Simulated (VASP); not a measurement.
# Li3In (Fm-3m) in VASP: single point with PBEsol+D3(BJ)

Aim: the single point of Li3In with PBEsol+D3(BJ).

All numbers are computed with VASP 6.6.1; they aren't measurements. Logs are shortened: lines on timing, memory, paths and dates and some standing lists are left out, and cuts for length are marked.

## Step 1: The cell of the first run

The structure is cubic, space group Fm-3m (No. 225). The conventional cell has a = 6.498 Å, b = 6.498 Å, c = 6.498 Å, α = 90.00°, β = 90.00°, γ = 90.00°. Li (site symmetry -43m) has 10 Li at 2.81 to 3.25 Å and 4 In at 2.81 Å within 3.7 Å. Within 3.7 Å of Li (site symmetry m-3m) lie 8 Li at 2.81 Å and 6 In at 3.25 Å. In (site symmetry m-3m) has 14 Li at 2.81 to 3.25 Å within 3.7 Å.

## Step 2: Single point, PBEsol+D3(BJ)

File INCAR:

```
PREC = Accurate
ENCUT = 750
EDIFF = 1E-6
ISMEAR = 1
SIGMA = 0.1
LREAL = False
LASPH = True
NELM = 120
ALGO = Normal
ISIF = 2
LWAVE = False
LCHARG = False
GGA = PS
IVDW = 12
NBANDS = 19
GGA_COMPAT = False
```

File KPOINTS:

```
regular mesh
0
Gamma
  6 6 6
```

File POSCAR:

```
Li3In
1.0
    0.0000000000      3.2489581922      3.2489581922
    3.2489581922      0.0000000000      3.2489581922
    3.2489581922      3.2489581922      0.0000000000
Li In
3 1
Direct
    0.2500000000      0.2500000000      0.2500000000
    0.7500000000      0.7500000000      0.7500000000
    0.5000000000      0.5000000000      0.5000000000
    0.0000000000      0.0000000000      0.0000000000
```

Potentials or basis: VASP PAW PBE potentials, release 64 (Li_sv, In_d).

Run with:

```sh
$ cat potpaw_PBE.64/Li_sv/POTCAR potpaw_PBE.64/In_d/POTCAR > POTCAR
$ mpirun -np 1 vasp_std > vasp.out
```

OUTCAR:

```text
PREC = Accurate
   ENCUT = 750
   EDIFF = 1E-6
   ISMEAR = 1
   LREAL = False
   LASPH = True
   NELM = 120
   ISIF = 2
   GGA = PS
   IVDW = 12
 IVDW          = 12

 ion  position               nearest neighbor table
   1  0.250  0.250  0.250-   4 2.81   4 2.81   4 2.81   4 2.81
   2  0.750  0.750  0.750-   4 2.81   4 2.81   4 2.81   4 2.81
   3  0.500  0.500  0.500-   4 3.25   4 3.25   4 3.25   4 3.25   4 3.25   4 3.25
   4  0.000  0.000  0.000-   2 2.81   2 2.81   2 2.81   1 2.81   2 2.81   1 2.81   1 2.81   1 2.81
                             3 3.25   3 3.25   3 3.25   3 3.25   3 3.25   3 3.25

  LATTYP: Found a face centered cubic cell.
 ALAT       =     6.4979163844

  Lattice vectors:

 A1 = (   0.0000000000,   3.2489581922,   3.2489581922)
 A2 = (   3.2489581922,   0.0000000000,   3.2489581922)
 A3 = (   3.2489581922,   3.2489581922,   0.0000000000)

Analysis of symmetry for initial positions (statically):
=====================================================================
 Subroutine PRICEL returns:
 Original cell was already a primitive cell.

 Routine SETGRP: Setting up the symmetry group for a
 face centered cubic supercell.

 Subroutine GETGRP returns: Found 48 space group operations
 (whereof 48 operations were pure point group operations)
 out of a pool of 48 trial point group operations.

The static configuration has the point symmetry O_h .

Analysis of symmetry for dynamics (positions and initial velocities):
=====================================================================
 Subroutine PRICEL returns:
 Original cell was already a primitive cell.

 Routine SETGRP: Setting up the symmetry group for a
 face centered cubic supercell.

 Subroutine GETGRP returns: Found 48 space group operations
 (whereof 48 operations were pure point group operations)
 out of a pool of 48 trial point group operations.

The dynamic configuration has the point symmetry O_h .

 Subroutine INISYM returns: Found 48 space group operations
 (whereof 48 operations are pure point group operations),
 and found     1 'primitive' translations

----------------------------------------------------------------------------------------

                                     Primitive cell

  volume of cell :      68.5902

  direct lattice vectors                    reciprocal lattice vectors
     0.000000000  3.248958192  3.248958192    -0.153895486  0.153895486  0.153895486
     3.248958192  0.000000000  3.248958192     0.153895486 -0.153895486  0.153895486
     3.248958192  3.248958192  0.000000000     0.153895486  0.153895486 -0.153895486

  length of vectors
[... 81 lines left out ...]
   IBRION =     -1    ionic relax: 0-MD 1-quasi-New 2-CG
   NFREE  =      0    steps in history (QN), initial steepest desc. (CG)
   ISIF   =      2    stress and relaxation
   ISYM   =      2    0-nonsym 1-usesym 2-fastsym
   POTIM  = 0.5000    time-step for ionic-motion
   TEBEG  =    0.0;   TEEND  =   0.0 temperature during run
   PSTRESS=    0.0 pullay stress
   NELECT =      22.0000    total number of electrons
   NUPDOWN=      -1.0000    fix difference up-down
   EMIN   =  10.00;   EMAX   =-10.00  energy-range for DOS
   EFERMI =   0.00;   METHOD = LEGACY
   ISMEAR =     1;   SIGMA  =   0.10  broadening in eV -4-tet -1-fermi 0-gaus
   EFERMI_NEDOS =   21; number of points for ismear=-14 and -15
   IALGO  =     38    algorithm
   IMIX   =      4    mixing-type and parameters
     AMIX     =   0.40;   BMIX     =  1.00
     AMIX_MAG =   1.60;   BMIX_MAG =  1.00
  volume/ion in A,a.u.               =      17.15       115.72
  Fermi-wavevector in a.u.,A,eV,Ry     =   1.120628  2.117681 17.086304  1.255808
  Thomas-Fermi vector in A             =   2.257276
   LORBIT       =      0    0 simple, 1 ext, 2 COOP (PROOUT), +10 PAW based schemes
   GGA     = PS    functional components
   LHFCALC =     F    Hartree Fock is set to
   AEXX    =    0.0000 exact exchange contribution
   IVDW    =    12    specifies the selected vdW correction
   LEPSILON=     F    determine dielectric tensor
   LRPA    =     F    only Hartree local field effects (RPA)
 non-spin polarized calculation
 Methfessel and Paxton  Order N= 1 SIGMA  =   0.10
  energy-cutoff  :      750.00
  volume of cell :       68.59
 maximum number of plane-waves:      3250
 NGX is ok and might be reduce to    42
   NGX = 21   NGY = 21   NGZ = 21

 number of electron      21.9999997 magnetization

 Free energy of the ion-electron system (eV)
  ---------------------------------------------------
  ext. energy  EPLUGINS =         0.00000000
  ---------------------------------------------------
  free energy    TOTEN  =        -9.88851601 eV

  energy without entropy =       -9.88279849  energy(sigma->0) =       -9.88661017

 E-fermi :   3.6456     XC(G=0):  -8.8666

 val. band max:        3.6217907908   @ k =   0.5000   0.3333   0.1667
 cond. band min:       3.6618491487   @ k =  -0.1667   0.1667   0.0000
 fundamental gap:      0.0400583579
 Fermi energy:         3.6455731356

 k-point     1 :       0.0000    0.0000    0.0000
  band No.  band energies     occupation
      1     -41.8782      2.00000
      2     -41.5568      2.00000
      3     -41.5476      2.00000
      4     -10.4554      2.00000
      5     -10.4554      2.00000
      6     -10.4554      2.00000
[... 329 lines left out ...]
      6     -10.4228      2.00000
[... 11 lines left out ...]
     18      13.3635      0.00000
     19      14.1551      0.00000

------------------------ aborting loop because EDIFF is reached ----------------------------------------

 Edisp (eV)   -0.98380

 E8    (eV) :    -0.6618

  FORCE on cell =-STRESS in cart. coord.  units (eV):
  Direction    XX          YY          ZZ          XY          YZ          ZX
  --------------------------------------------------------------------------------------
  -------------------------------------------------------------------------------------
  Total      -0.61796    -0.61796    -0.61796     0.00000     0.00000    -0.00000
  in kB     -14.43465   -14.43465   -14.43465     0.00000     0.00000    -0.00000
  external pressure =      -14.43 kB  Pullay stress =        0.00 kB

 VOLUME and BASIS-vectors are now :
 -----------------------------------------------------------------------------
  energy-cutoff  :      750.00
  volume of cell :       68.59
      direct lattice vectors                 reciprocal lattice vectors
     0.000000000  3.248958192  3.248958192    -0.153895486  0.153895486  0.153895486
     3.248958192  0.000000000  3.248958192     0.153895486 -0.153895486  0.153895486
     3.248958192  3.248958192  0.000000000     0.153895486  0.153895486 -0.153895486

 POSITION                                       TOTAL-FORCE (eV/Angst)
 -----------------------------------------------------------------------------------
      1.62448      1.62448      1.62448         0.000000      0.000000      0.000000
      4.87344      4.87344      4.87344        -0.000000     -0.000000     -0.000000
      3.24896      3.24896      3.24896         0.000000     -0.000000      0.000000
      0.00000      0.00000      0.00000         0.000000     -0.000000      0.000000
 -----------------------------------------------------------------------------------
    total drift:                               -0.000000      0.000000      0.000000

  FREE ENERGIE OF THE ION-ELECTRON SYSTEM (eV)
  ---------------------------------------------------
  free  energy   TOTEN  =       -10.8723112791 eV

  energy  without entropy=      -10.8665937551  energy(sigma->0) =      -10.87040544
```

Wall time 32 s (1 thread of Intel Xeon 8481C, shared host); peak memory 0.27 GiB.

Results:

* Free energy: -10.8723 eV
* Pressure: -1.4 GPa
* Band gap on the k mesh: zero (bands 11 and 12 overlap by 3.58 eV)
* Dispersion energy per atom: -0.246 eV

Caveat: the PAW data sets were made with another functional, which shifts forces and pressure a little; spin-orbit coupling is left out, which moves the levels of the heavy elements.

The gap in the log of VASP goes by the Fermi energy; the results here count the filled bands.